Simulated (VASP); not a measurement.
# Be3Ni (I4/mmm) in VASP: single point with PBEsol

Aim: the single point of Be3Ni with PBEsol.

Program: VASP 6.6.1. These are calculated values, not measurements. Logs are shortened: lines on timing, memory, paths and dates and some standing lists are left out, and cuts for length are marked.

### 1 The cell of the first run

The structure is tetragonal, space group I4/mmm (No. 139). The conventional cell has a = 3.139 Å, b = 3.139 Å, c = 6.809 Å, α = 90.00°, β = 90.00°, γ = 90.00°. Within 2.9 Å of Be (site symmetry -4m2) lie 8 Be at 2.22 to 2.32 Å and 4 Ni at 2.32 Å. Within 2.9 Å of Be (site symmetry 4/mmm) lie 4 Ni at 2.22 Å and 8 Be at 2.32 Å. Within 2.9 Å of Ni (site symmetry 4/mmm) lie 12 Be at 2.22 to 2.32 Å.

### 2 Single point, PBEsol, collinear spin, ferromagnetic start

The input, INCAR:

```
  PREC = Accurate
  ENCUT = 520
  EDIFF = 1E-6
  ISMEAR = -1
  SIGMA = 0.05
  LREAL = F
  LASPH = T
  NELM = 150
  ALGO = Normal
  ISIF = 2
  LWAVE = F
  LCHARG = F
  ISPIN = 2
  MAGMOM = 0 0 0 1.5
  LORBIT = 11
  LMAXMIX = 4
  GGA = PS
  NBANDS = 20
```

The input, KPOINTS:

```
Automatic mesh
0
Gamma
  9 9 9
```

The input, POSCAR:

```
Be3Ni
1.0
   -1.5695722200      1.5695722200      3.4045127700
    1.5695722200     -1.5695722200      3.4045127700
    1.5695722200      1.5695722200     -3.4045127700
Be Ni
3 1
Direct
    0.7500000007      0.2500000007      0.5000000000
    0.2500000007      0.7500000007      0.5000000000
    0.5000000000      0.5000000000      0.0000000000
    0.0000000000      0.0000000000      0.0000000000
```

Potentials or basis: VASP PAW PBE potentials, release 64 (Be, Ni).

The run is started by

```bash
$ cat potpaw_PBE.64/Be/POTCAR potpaw_PBE.64/Ni/POTCAR > POTCAR
$ mpirun -np 1 vasp_std > vasp.out
```

OUTCAR:

```text
PREC = Accurate
   ENCUT = 520
   EDIFF = 1E-6
   ISMEAR = -1
   LREAL = F
   LASPH = T
   NELM = 150
   ISIF = 2
   ISPIN = 2
   LORBIT = 11
   GGA = PS

 ion  position               nearest neighbor table
   1  0.750  0.250  0.500-   2 2.22   2 2.22   2 2.22   2 2.22   4 2.32   4 2.32   3 2.32   3 2.32
                             4 2.32   3 2.32   4 2.32   3 2.32
   2  0.250  0.750  0.500-   1 2.22   1 2.22   1 2.22   1 2.22   4 2.32   3 2.32   4 2.32   3 2.32
                             4 2.32   3 2.32   3 2.32   4 2.32
   3  0.500  0.500  0.000-   4 2.22   4 2.22   4 2.22   4 2.22   2 2.32   2 2.32   1 2.32   1 2.32
                             2 2.32   1 2.32   2 2.32   1 2.32
   4  0.000  0.000  0.000-   3 2.22   3 2.22   3 2.22   3 2.22   1 2.32   2 2.32   2 2.32   1 2.32
                             2 2.32   1 2.32   1 2.32   2 2.32

  LATTYP: Found a body centered tetragonal cell.
 ALAT       =     3.1391444400
 C/A-ratio  =     2.1690704809

  Lattice vectors:

 A1 = (  -1.5695722200,   1.5695722200,   3.4045127700)
 A2 = (   1.5695722200,  -1.5695722200,   3.4045127700)
 A3 = (   1.5695722200,   1.5695722200,  -3.4045127700)

Analysis of symmetry for initial positions (statically):
=====================================================================
 Subroutine PRICEL returns:
 Original cell was already a primitive cell.

 Routine SETGRP: Setting up the symmetry group for a
 body centered tetragonal supercell.

 Subroutine GETGRP returns: Found 16 space group operations
 (whereof 16 operations were pure point group operations)
 out of a pool of 16 trial point group operations.

The static configuration has the point symmetry D_4h.

Analysis of symmetry for dynamics (positions and initial velocities):
=====================================================================
 Subroutine PRICEL returns:
 Original cell was already a primitive cell.

 Routine SETGRP: Setting up the symmetry group for a
 body centered tetragonal supercell.

 Subroutine GETGRP returns: Found 16 space group operations
 (whereof 16 operations were pure point group operations)
 out of a pool of 16 trial point group operations.

The dynamic configuration has the point symmetry D_4h.

Analysis of structural, dynamic, and magnetic symmetry:
=====================================================================
 Subroutine PRICEL returns:
 Original cell was already a primitive cell.

 Routine SETGRP: Setting up the symmetry group for a
 body centered tetragonal supercell.

 Subroutine GETGRP returns: Found 16 space group operations
 (whereof 16 operations were pure point group operations)
 out of a pool of 16 trial point group operations.

The overall configuration has the point symmetry D_4h.

 Subroutine INISYM returns: Found 16 space group operations
 (whereof 16 operations are pure point group operations),
 and found     1 'primitive' translations

----------------------------------------------------------------------------------------

                                     Primitive cell

  volume of cell :      33.5488

  direct lattice vectors                    reciprocal lattice vectors
    -1.569572220  1.569572220  3.404512770     0.000000000  0.318558136  0.146863893
     1.569572220 -1.569572220  3.404512770     0.318558136  0.000000000  0.146863893
     1.569572220  1.569572220 -3.404512770     0.318558136  0.318558136  0.000000000

  length of vectors
     4.064212237  4.064212237  4.064212237     0.350782395  0.350782395  0.450509236

  position of ions in fractional coordinates (direct lattice)
     0.750000001  0.250000001  0.500000000
     0.250000001  0.750000001  0.500000000
     0.500000000  0.500000000  0.000000000
     0.000000000  0.000000000  0.000000000

  ion indices of the primitive-cell ions
   primitive index   ion index
                 1           1
                 2           2
                 3           3
                 4           4

----------------------------------------------------------------------------------------

 KPOINTS: Automatic mesh

Automatic generation of k-mesh.
 Grid dimensions read from file:
 generate k-points for:    9    9    9

 Generating k-lattice:

  Cartesian coordinates                     Fractional coordinates (reciprocal lattice)
     0.000000000  0.035395348  0.016318210     0.111111111  0.000000000  0.000000000
     0.035395348  0.000000000  0.016318210     0.000000000  0.111111111  0.000000000
     0.035395348  0.035395348  0.000000000     0.000000000  0.000000000  0.111111111

  Length of vectors
     0.038975822  0.038975822  0.050056582

  Shift w.r.t. Gamma in fractional coordinates (k-lattice)
     0.000000000  0.000000000  0.000000000

 Subroutine IBZKPT returns following result:
 ===========================================

 Found     75 irreducible k-points:

 Following reciprocal coordinates:
            Coordinates               Weight
  0.000000  0.000000  0.000000      1.000000
  0.111111  0.000000 -0.000000      8.000000
  0.222222 -0.000000  0.000000      8.000000
  0.333333  0.000000  0.000000      8.000000
  0.444444 -0.000000  0.000000      8.000000
  0.111111  0.111111 -0.000000      8.000000
[... 16 lines left out ...]
 -0.333333  0.333333  0.000000      4.000000
  0.444444  0.444444  0.000000      8.000000
 [... further k-points ...]
   k-points           NKPTS =     75   k-points in BZ     NKDIM =     75   number of bands    NBANDS=     20
   number of dos      NEDOS =    301   number of ions     NIONS =      4
   total plane-waves  NPLWV =  27000
   dimension x,y,z NGX =    30 NGY =   30 NGZ =   30
   dimension x,y,z NGXF=    60 NGYF=   60 NGZF=   60
   ions per type =               3   1
   NGX,Y,Z   is equivalent  to a cutoff of  12.27, 12.27, 12.27 a.u.
   NGXF,Y,Z  is equivalent  to a cutoff of  24.54, 24.54, 24.54 a.u.
 SYSTEM =  unknown system
   PREC   = accura    normal or accurate (medium, high low for compatibility)
   ISTART =      0    job   : 0-new  1-cont  2-samecut
   ICHARG =      2    charge: 1-file 2-atom 10-const
   ISPIN  =      2    spin polarized calculation?
   LNONCOLLINEAR =      F non collinear calculations
   LSORBIT =      F    spin-orbit coupling
   LASPH  =      T    aspherical Exc in radial PAW
   ENCUT  =  520.0 eV  38.22 Ry    6.18 a.u.   7.56  7.56  7.56*2*pi/ulx,y,z
   NELM   =    150;   NELMIN=  2; NELMDL= -5     # of ELM steps
   EDIFF  = 0.1E-05   stopping-criterion for ELM
   LREAL  =      F    real-space projection
   EDIFFG = 0.1E-04   stopping-criterion for IOM
   NSW    =      0    number of steps for IOM
   IBRION =     -1    ionic relax: 0-MD 1-quasi-New 2-CG
   NFREE  =      0    steps in history (QN), initial steepest desc. (CG)
   ISIF   =      2    stress and relaxation
   ISYM   =      2    0-nonsym 1-usesym 2-fastsym
   POTIM  = 0.5000    time-step for ionic-motion
   TEBEG  =    0.0;   TEEND  =   0.0 temperature during run
   PSTRESS=    0.0 pullay stress
   NELECT =      16.0000    total number of electrons
   NUPDOWN=      -1.0000    fix difference up-down
   EMIN   =  10.00;   EMAX   =-10.00  energy-range for DOS
   EFERMI =   0.00;   METHOD = LEGACY
   ISMEAR =    -1;   SIGMA  =   0.05  broadening in eV -4-tet -1-fermi 0-gaus
   EFERMI_NEDOS =   21; number of points for ismear=-14 and -15
   IALGO  =     38    algorithm
   IMIX   =      4    mixing-type and parameters
     AMIX     =   0.40;   BMIX     =  1.00
     AMIX_MAG =   1.60;   BMIX_MAG =  1.00
  volume/ion in A,a.u.               =       8.39        56.60
  Fermi-wavevector in a.u.,A,eV,Ry     =   1.279054  2.417062 22.258857  1.635980
  Thomas-Fermi vector in A             =   2.411562
   LORBIT       =     11    0 simple, 1 ext, 2 COOP (PROOUT), +10 PAW based schemes
   GGA     = PS    functional components
   LHFCALC =     F    Hartree Fock is set to
   AEXX    =    0.0000 exact exchange contribution
   IVDW    =     0    specifies the selected vdW correction
   LEPSILON=     F    determine dielectric tensor
   LRPA    =     F    only Hartree local field effects (RPA)
 spin polarized calculation
  energy-cutoff  :      520.00
  volume of cell :       33.55
 maximum number of plane-waves:       914
 NGX is ok and might be reduce to    30
   NGX = 15   NGY = 15   NGZ = 15

 number of electron      16.0000000 magnetization       0.0399939

 number of electron      16.0000000 magnetization      -0.0000573

 Free energy of the ion-electron system (eV)
  ---------------------------------------------------
  ext. energy  EPLUGINS =         0.00000000
  ---------------------------------------------------
  free energy    TOTEN  =       -19.31809777 eV

  energy without entropy =      -19.30884250  energy(sigma->0) =      -19.31347013

 E-fermi :   7.6429     XC(G=0): -11.6126

 val. band max:        7.6175039696   @ k =   0.2222   0.2222   0.0000
 cond. band min:       7.6879248671   @ k =   0.4444   0.2222   0.1111
 fundamental gap:      0.0704208975
 Fermi energy:         7.6429256880

 spin component 1

 k-point     1 :       0.0000    0.0000    0.0000
  band No.  band energies     occupation
      1      -2.8056      1.00000
      2       4.3697      1.00000
      3       4.6015      1.00000
      4       4.8033      1.00000
      5       4.8033      1.00000
      6       5.6495      1.00000
[... 12 lines left out ...]
     19      26.5076      0.00000
[... 513 lines left out ...]
      4       4.3400      1.00000
      5       4.5859      1.00000
      6       4.7842      1.00000
[... 12 lines left out ...]
     19      26.8810      0.00000
     20      29.7225      0.00000

 [... further k-points ...]

 spin component 2

 k-point     1 :       0.0000    0.0000    0.0000
  band No.  band energies     occupation
      1      -2.8057      1.00000
      2       4.3698      1.00000
      3       4.6016      1.00000
      4       4.8031      1.00000
      5       4.8031      1.00000
      6       5.6494      1.00000
[... 12 lines left out ...]
     19      26.5075      0.00000
[... 513 lines left out ...]
      4       4.3399      1.00000
      5       4.5858      1.00000
      6       4.7840      1.00000
[... 12 lines left out ...]
     19      26.8809      0.00000
     20      29.7396      0.00000

 [... further k-points ...]
[... 5 lines left out ...]
  --------------------------------------------------------------------------------------
  -------------------------------------------------------------------------------------
  Total       -0.3252745     -0.3252745     -0.3329845      0.0000000     -0.0000000      0.0000000
  in kB      -15.5339902    -15.5339902    -15.9021955      0.0000000     -0.0000000      0.0000000
  external PRESSURE =     -15.6567253 kB  Pullay stress =       0.0000000 kB

 VOLUME and BASIS-vectors are now :
 -----------------------------------------------------------------------------
  energy-cutoff  :      520.00
  volume of cell :       33.55
      direct lattice vectors                 reciprocal lattice vectors
    -1.569572220  1.569572220  3.404512770     0.000000000  0.318558136  0.146863893
     1.569572220 -1.569572220  3.404512770     0.318558136  0.000000000  0.146863893
     1.569572220  1.569572220 -3.404512770     0.318558136  0.318558136  0.000000000

 POSITION                                       TOTAL-FORCE (eV/Angst)
 -----------------------------------------------------------------------------------
      0.00000      1.56957      1.70226         0.000000      0.000000      0.000000
      1.56957      0.00000      1.70226         0.000000     -0.000000     -0.000000
      0.00000      0.00000      3.40451        -0.000000      0.000000     -0.000000
      0.00000      0.00000      0.00000        -0.000000      0.000000      0.000000
 -----------------------------------------------------------------------------------
    total drift:                                0.000000      0.000000      0.000001

  FREE ENERGIE OF THE ION-ELECTRON SYSTEM (eV)
  ---------------------------------------------------
  free  energy   TOTEN  =       -19.3180977652 eV

  energy  without entropy=      -19.3088424967  energy(sigma->0) =      -19.31347013

 total charge

# of ion       s       p       d       tot
------------------------------------------
    1        0.422   0.724   0.000   1.147
    2        0.422   0.724   0.000   1.147
    3        0.437   0.697   0.000   1.134
    4        0.535   0.670   8.415   9.620
--------------------------------------------------
tot          1.817   2.816   8.415  13.047

 magnetization (x)

# of ion       s       p       d       tot
------------------------------------------
    1       -0.000  -0.000   0.000  -0.000
    2       -0.000  -0.000   0.000  -0.000
    3       -0.000  -0.000   0.000  -0.000
    4       -0.000  -0.000  -0.000  -0.000
--------------------------------------------------
tot         -0.000  -0.000  -0.000  -0.000
```

Run time: 2.8 min. Hardware: 1 thread of Intel Xeon 8259CL, shared host; peak memory 0.24 GiB.

What came out:

| Item | Value |
| --- | --- |
| Free energy | -19.3181 eV |
| Pressure | -1.6 GPa |
| Band gap on the k mesh | zero (filled and empty bands overlap) |
| Net moment | 0.00 μB per cell |
| Valence electrons inside the program's atomic spheres | Be 1.15, 1.13 (each value once); Ni 9.62 |

Caveat: the moments typed at the start vanished in this run; the PAW data sets were made with another functional, which shifts forces and pressure a little.

The gap in the log of VASP goes by the Fermi energy; the results here count the filled bands.